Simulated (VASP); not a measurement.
# VO2F (P1) in VASP: further runs, part 2 of 2

VASP 6.6.1. Earlier steps stand in the parts before.

**3. Electric field gradients, PBEsol**

The input, INCAR:

```
PREC = Accurate ; ENCUT = 520
EDIFF = 1E-8 ; ISMEAR = -1
SIGMA = 0.02 ; LREAL = Auto
LASPH = T ; NELM = 100
ALGO = Normal ; ISIF = 2
LWAVE = F ; LCHARG = F
GGA = PS ; LEFG = T
NBANDS = 78
```

The input, KPOINTS:

```
regular mesh
0
Gamma
  6 5 3
```

The input, POSCAR:

```
VO2F
1.0
    5.1624750000      0.0000000000      0.0000000000
    2.5112880000      4.5994230000      0.0000000000
    2.2776680000      1.2720290000      8.7115450000
V O F
4 8 4
Direct
    0.0156110000      0.0403250000      0.9922420000
    0.7472490000      0.8100520000      0.7394630000
    0.4534440000      0.5543030000      0.4946360000
    0.2204240000      0.2959290000      0.2431920000
    0.8064410000      0.9352680000      0.8781430000
    0.9601170000      0.3544220000      0.8820160000
    0.4561870000      0.8526060000      0.3817850000
    0.5548620000      0.1117670000      0.6271690000
    0.0562700000      0.6013590000      0.1285680000
    0.1237950000      0.6934900000      0.6242160000
    0.1994950000      0.0385270000      0.1291800000
    0.3129080000      0.4296510000      0.3734310000
    0.7082510000      0.5297420000      0.6292860000
    0.6296620000      0.1831020000      0.1270890000
    0.8787010000      0.2859320000      0.3767300000
    0.3765830000      0.7835250000      0.8728530000
```

Potentials or basis: VASP PAW PBE potentials, release 64 (V_sv, O, F).

Launch:

```bash
> cat potpaw_PBE.64/V_sv/POTCAR potpaw_PBE.64/O/POTCAR potpaw_PBE.64/F/POTCAR > POTCAR
> mpirun -np 1 vasp_std > vasp.out
```

OUTCAR:

```text
PREC = Accurate
   ENCUT = 520
   EDIFF = 1E-8
   ISMEAR = -1
   LREAL = Auto
   LASPH = T
   NELM = 100
   ISIF = 2
   GGA = PS

 ion  position               nearest neighbor table
   1  0.016  0.040  0.992-   6 1.64  11 1.74  16 1.94  14 1.96   5 1.99   9 2.27
   2  0.747  0.810  0.739-   8 1.66   5 1.70  10 1.84  16 2.04  13 2.07   6 2.30
   3  0.453  0.554  0.495-   7 1.65  10 1.74  12 1.84  13 1.95  15 2.13   8 2.21
   4  0.220  0.296  0.243-   9 1.64  12 1.77  15 1.89  11 1.94  14 1.98   7 2.26
   5  0.806  0.935  0.878-   2 1.70   1 1.99
   6  0.960  0.354  0.882-   1 1.64   2 2.30
   7  0.456  0.853  0.382-   3 1.65   4 2.26
   8  0.555  0.112  0.627-   2 1.66   3 2.21
   9  0.056  0.601  0.129-   4 1.64   1 2.27
  10  0.124  0.693  0.624-   3 1.74   2 1.84
  11  0.199  0.039  0.129-   1 1.74   4 1.94
  12  0.313  0.430  0.373-   4 1.77   3 1.84
  13  0.708  0.530  0.629-   3 1.95   2 2.07
  14  0.630  0.183  0.127-   1 1.96   4 1.98
  15  0.879  0.286  0.377-   4 1.89   3 2.13
  16  0.377  0.784  0.873-   1 1.94   2 2.04

  Warning from LATTYP: Got some problem with cell dimensions!
  Tried to take original basis but could not verify dimensions!
  LATTYP: Found a triclinic cell.
 ALAT       =     5.1624750000
 B/A-ratio  =     1.0283462799
 C/A-ratio  =     1.7615156682
 COS(alpha) =     0.0038926132
 COS(beta)  =     0.2504643669
 COS(gamma) =     0.4993936533

  Lattice vectors:

 A1 = (  -5.1624750000,   0.0000000000,   0.0000000000)
 A2 = (  -2.6511870000,   4.5994230000,   0.0000000000)
 A3 = (  -2.2776680000,  -1.2720290000,  -8.7115450000)

Analysis of symmetry for initial positions (statically):
=====================================================================
 Subroutine PRICEL returns:
 Original cell was already a primitive cell.

 Routine SETGRP: Setting up the symmetry group for a
 triclinic supercell.

 Subroutine GETGRP returns: Found  1 space group operations
 (whereof  1 operations were pure point group operations)
 out of a pool of  2 trial point group operations.

The static configuration has the point symmetry C_1 .

Analysis of symmetry for dynamics (positions and initial velocities):
=====================================================================
 Subroutine PRICEL returns:
 Original cell was already a primitive cell.

 Routine SETGRP: Setting up the symmetry group for a
 triclinic supercell.

 Subroutine GETGRP returns: Found  1 space group operations
 (whereof  1 operations were pure point group operations)
 out of a pool of  2 trial point group operations.

The dynamic configuration has the point symmetry C_1 .

 Subroutine INISYM returns: Found  1 space group operations
 (whereof  1 operations are pure point group operations),
 and found     1 'primitive' translations

----------------------------------------------------------------------------------------

                                     Primitive cell

  volume of cell :     206.8505

  direct lattice vectors                    reciprocal lattice vectors
     5.162475000  0.000000000  0.000000000     0.193705539 -0.105763352 -0.035201891
[... 150 lines left out ...]
   NGX = 19   NGY = 19   NGZ = 33

 number of electron     128.0000013 magnetization

 Free energy of the ion-electron system (eV)
  ---------------------------------------------------
  ext. energy  EPLUGINS =         0.00000000
  ---------------------------------------------------
  free energy    TOTEN  =      -126.48125908 eV

  energy without entropy =     -126.48125908  energy(sigma->0) =     -126.48125908

 E-fermi :   0.9732     XC(G=0):  -9.7800

 val. band max:        0.3701873153   @ k =   0.0000   0.0000   0.0000
 cond. band min:       1.5889301180   @ k =   0.0000  -0.4000   0.3333
 fundamental gap:      1.2187428027
 Fermi energy:         0.9731895683

 k-point     1 :       0.0000    0.0000    0.0000
  band No.  band energies     occupation
      1     -64.2354      2.00000
      2     -64.1494      2.00000
      3     -64.0093      2.00000
      4     -63.8906      2.00000
      5     -38.2366      2.00000
      6     -38.2206      2.00000
[... 1885 lines left out ...]
     75       3.7015      0.00000
     76       3.7910      0.00000

 [... further k-points ...]

 [bands above 76 left out]

------------------------ aborting loop because EDIFF is reached ----------------------------------------

  FORCE on cell =-STRESS in cart. coord.  units (eV):
  Direction    XX          YY          ZZ          XY          YZ          ZX
  --------------------------------------------------------------------------------------
  -------------------------------------------------------------------------------------
  Total      -10.5957277    -11.1644502    -11.9127464     -0.2030678      0.7643406     -0.7153577
  in kB      -82.0700830    -86.4751702    -92.2711601     -1.5728784      5.9202635     -5.5408619
  external PRESSURE =     -86.9388044 kB  Pullay stress =       0.0000000 kB

 VOLUME and BASIS-vectors are now :
 -----------------------------------------------------------------------------
  energy-cutoff  :      520.00
  volume of cell :      206.85
      direct lattice vectors                 reciprocal lattice vectors
     5.162475000  0.000000000  0.000000000     0.193705539 -0.105763352 -0.035201891
     2.511288000  4.599423000  0.000000000     0.000000000  0.217418576 -0.031746692
     2.277668000  1.272029000  8.711545000     0.000000000  0.000000000  0.114790201

 POSITION                                       TOTAL-FORCE (eV/Angst)
 -----------------------------------------------------------------------------------
      2.44186      1.44763      8.64396         0.592469      0.913092     -0.290224
      7.57618      4.66639      6.44187         0.285270      0.956512     -0.168667
      4.85952      3.17867      4.30904        -0.190944      0.938734     -0.247419
      2.43501      1.67045      2.11858        -0.089974      1.026056     -0.299843
      8.51208      5.41872      7.64998        -0.287836     -0.477173     -0.676880
      7.85558      2.75209      7.68372        -0.275437     -0.953348      0.733023
[... 8 lines left out ...]
      6.11240      1.79433      3.28190         0.309361      0.111339     -0.212870
      5.89983      4.71406      7.60390         0.045354      0.359922      0.075907
 -----------------------------------------------------------------------------------
    total drift:                                0.005712      0.006767      0.008760

  FREE ENERGIE OF THE ION-ELECTRON SYSTEM (eV)
  ---------------------------------------------------
  free  energy   TOTEN  =      -126.4812590818 eV

  energy  without entropy=     -126.4812590818  energy(sigma->0) =     -126.48125908

 Electric field gradients (V/A^2)
---------------------------------------------------------------------
 ion       V_xx      V_yy      V_zz      V_xy      V_xz      V_yz
---------------------------------------------------------------------
   1       6.118    10.802   -16.920   -29.828   -63.114    39.232
   2      19.179     4.183   -23.362    12.334   -49.517     3.614
   3      11.725     2.736   -14.461   -33.385    16.160    24.811
   4      29.542   -15.599   -13.943   -29.029   -64.679    11.305
   5      30.924   -36.520     5.596     4.428    -3.150    23.237
   6      -5.131     2.219     2.912   -21.101   -19.611     6.852
[... 8 lines left out ...]
  15      37.494   -35.868    -1.626   -36.209   -89.861    34.276
  16      24.761   -10.927   -13.834   -44.926   -84.371    50.358
---------------------------------------------------------------------

 Electric field gradients after diagonalization (V/A^2)
 (convention: |V_zz| > |V_xx| > |V_yy|)
----------------------------------------------------------------------
 ion       V_xx      V_yy      V_zz     asymmetry (V_yy - V_xx)/ V_zz
----------------------------------------------------------------------
   1     -71.441   -17.237    88.679       0.611
   2      53.235     4.321   -57.556       0.850
   3      41.319     9.137   -50.456       0.638
   4     -61.953   -23.158    85.111       0.456
   5      31.363    15.821   -47.184       0.329
   6     -27.596    -4.244    31.840       0.733
[... 8 lines left out ...]
  15     -74.652   -50.587   125.239       0.192
  16     -83.799   -40.974   124.773       0.343
----------------------------------------------------------------------

           NMR quadrupolar parameters

 Cq : quadrupolar parameter    Cq=e*Q*V_zz/h
 eta: asymmetry parameters     (V_yy - V_xx)/ V_zz
 Q  : nuclear electric quadrupole moment in mb (millibarn)
----------------------------------------------------------------------
 ion       Cq(MHz)       eta       Q (mb)
----------------------------------------------------------------------
   1       0.214       0.611       1.000
   2      -0.139       0.850       1.000
   3      -0.122       0.638       1.000
   4       0.206       0.456       1.000
   5      -0.114       0.329       1.000
   6       0.077       0.733       1.000
[... 8 lines left out ...]
  15       0.303       0.192       1.000
  16       0.302       0.343       1.000
----------------------------------------------------------------------
```

It took 21 min on 1 thread of AMD EPYC 9R45 (Zen 5), shared host; peak memory 0.58 GiB.

What came out:

```
Free energy                             : -126.4813 eV
Pressure                                : -8.7 GPa
Largest force                           : 1.285 eV/Å
Band gap on the k mesh                  : 1.22 eV (least direct gap 1.24 eV)
Largest electric field gradient by atom : V +88.7, -57.6, -50.5, +85.1; O -47.2, +31.8, +12.6, -29.0, +27.6, -40.7, -58.3, -51.1; F +119.2, +151.2, +125.2, +124.8 V/Å²
```

Forces on the atoms (eV/Å):
```
V    0.592  0.913 -0.290
V    0.285  0.957 -0.169
V   -0.191  0.939 -0.247
V   -0.090  1.026 -0.300
O   -0.288 -0.477 -0.677
O   -0.275 -0.953  0.733
O   -0.528 -0.851  0.709
O    0.559 -0.818  0.688
O    0.363 -0.961  0.772
O    0.086 -0.239 -0.321
O   -0.576  0.148 -0.419
O   -0.028 -0.242 -0.175
F   -0.238  0.184 -0.105
F   -0.026 -0.096 -0.063
F    0.309  0.111 -0.213
F    0.045  0.360  0.076
```

Stress tensor (GPa, compression positive):
```
-8.21 -0.16 -0.55
-0.16 -8.65  0.59
-0.55  0.59 -9.23
```

Electric field gradients, principal values (V/Å²):
```tsv
atom	least	middle	greatest (by size)
1 V	-17.237	-71.441	88.679
2 V	4.321	53.235	-57.556
3 V	9.137	41.319	-50.456
4 V	-23.158	-61.953	85.111
5 O	15.821	31.363	-47.184
6 O	-4.244	-27.596	31.840
7 O	-1.039	-11.559	12.598
8 O	3.438	25.603	-29.041
9 O	-5.222	-22.376	27.598
10 O	5.311	35.422	-40.733
11 O	24.623	33.696	-58.319
12 O	19.433	31.663	-51.096
13 F	-45.723	-73.496	119.219
14 F	-70.375	-80.787	151.162
15 F	-50.587	-74.652	125.239
16 F	-40.974	-83.799	124.773
```

Caveat: the cell stands under tension; without QUAD_EFG the Cq values of the log hold for a quadrupole moment of 1 mb, not for the nuclei; the PAW data sets were made with another functional, which shifts forces and pressure a little. A k mesh can miss the band edges.
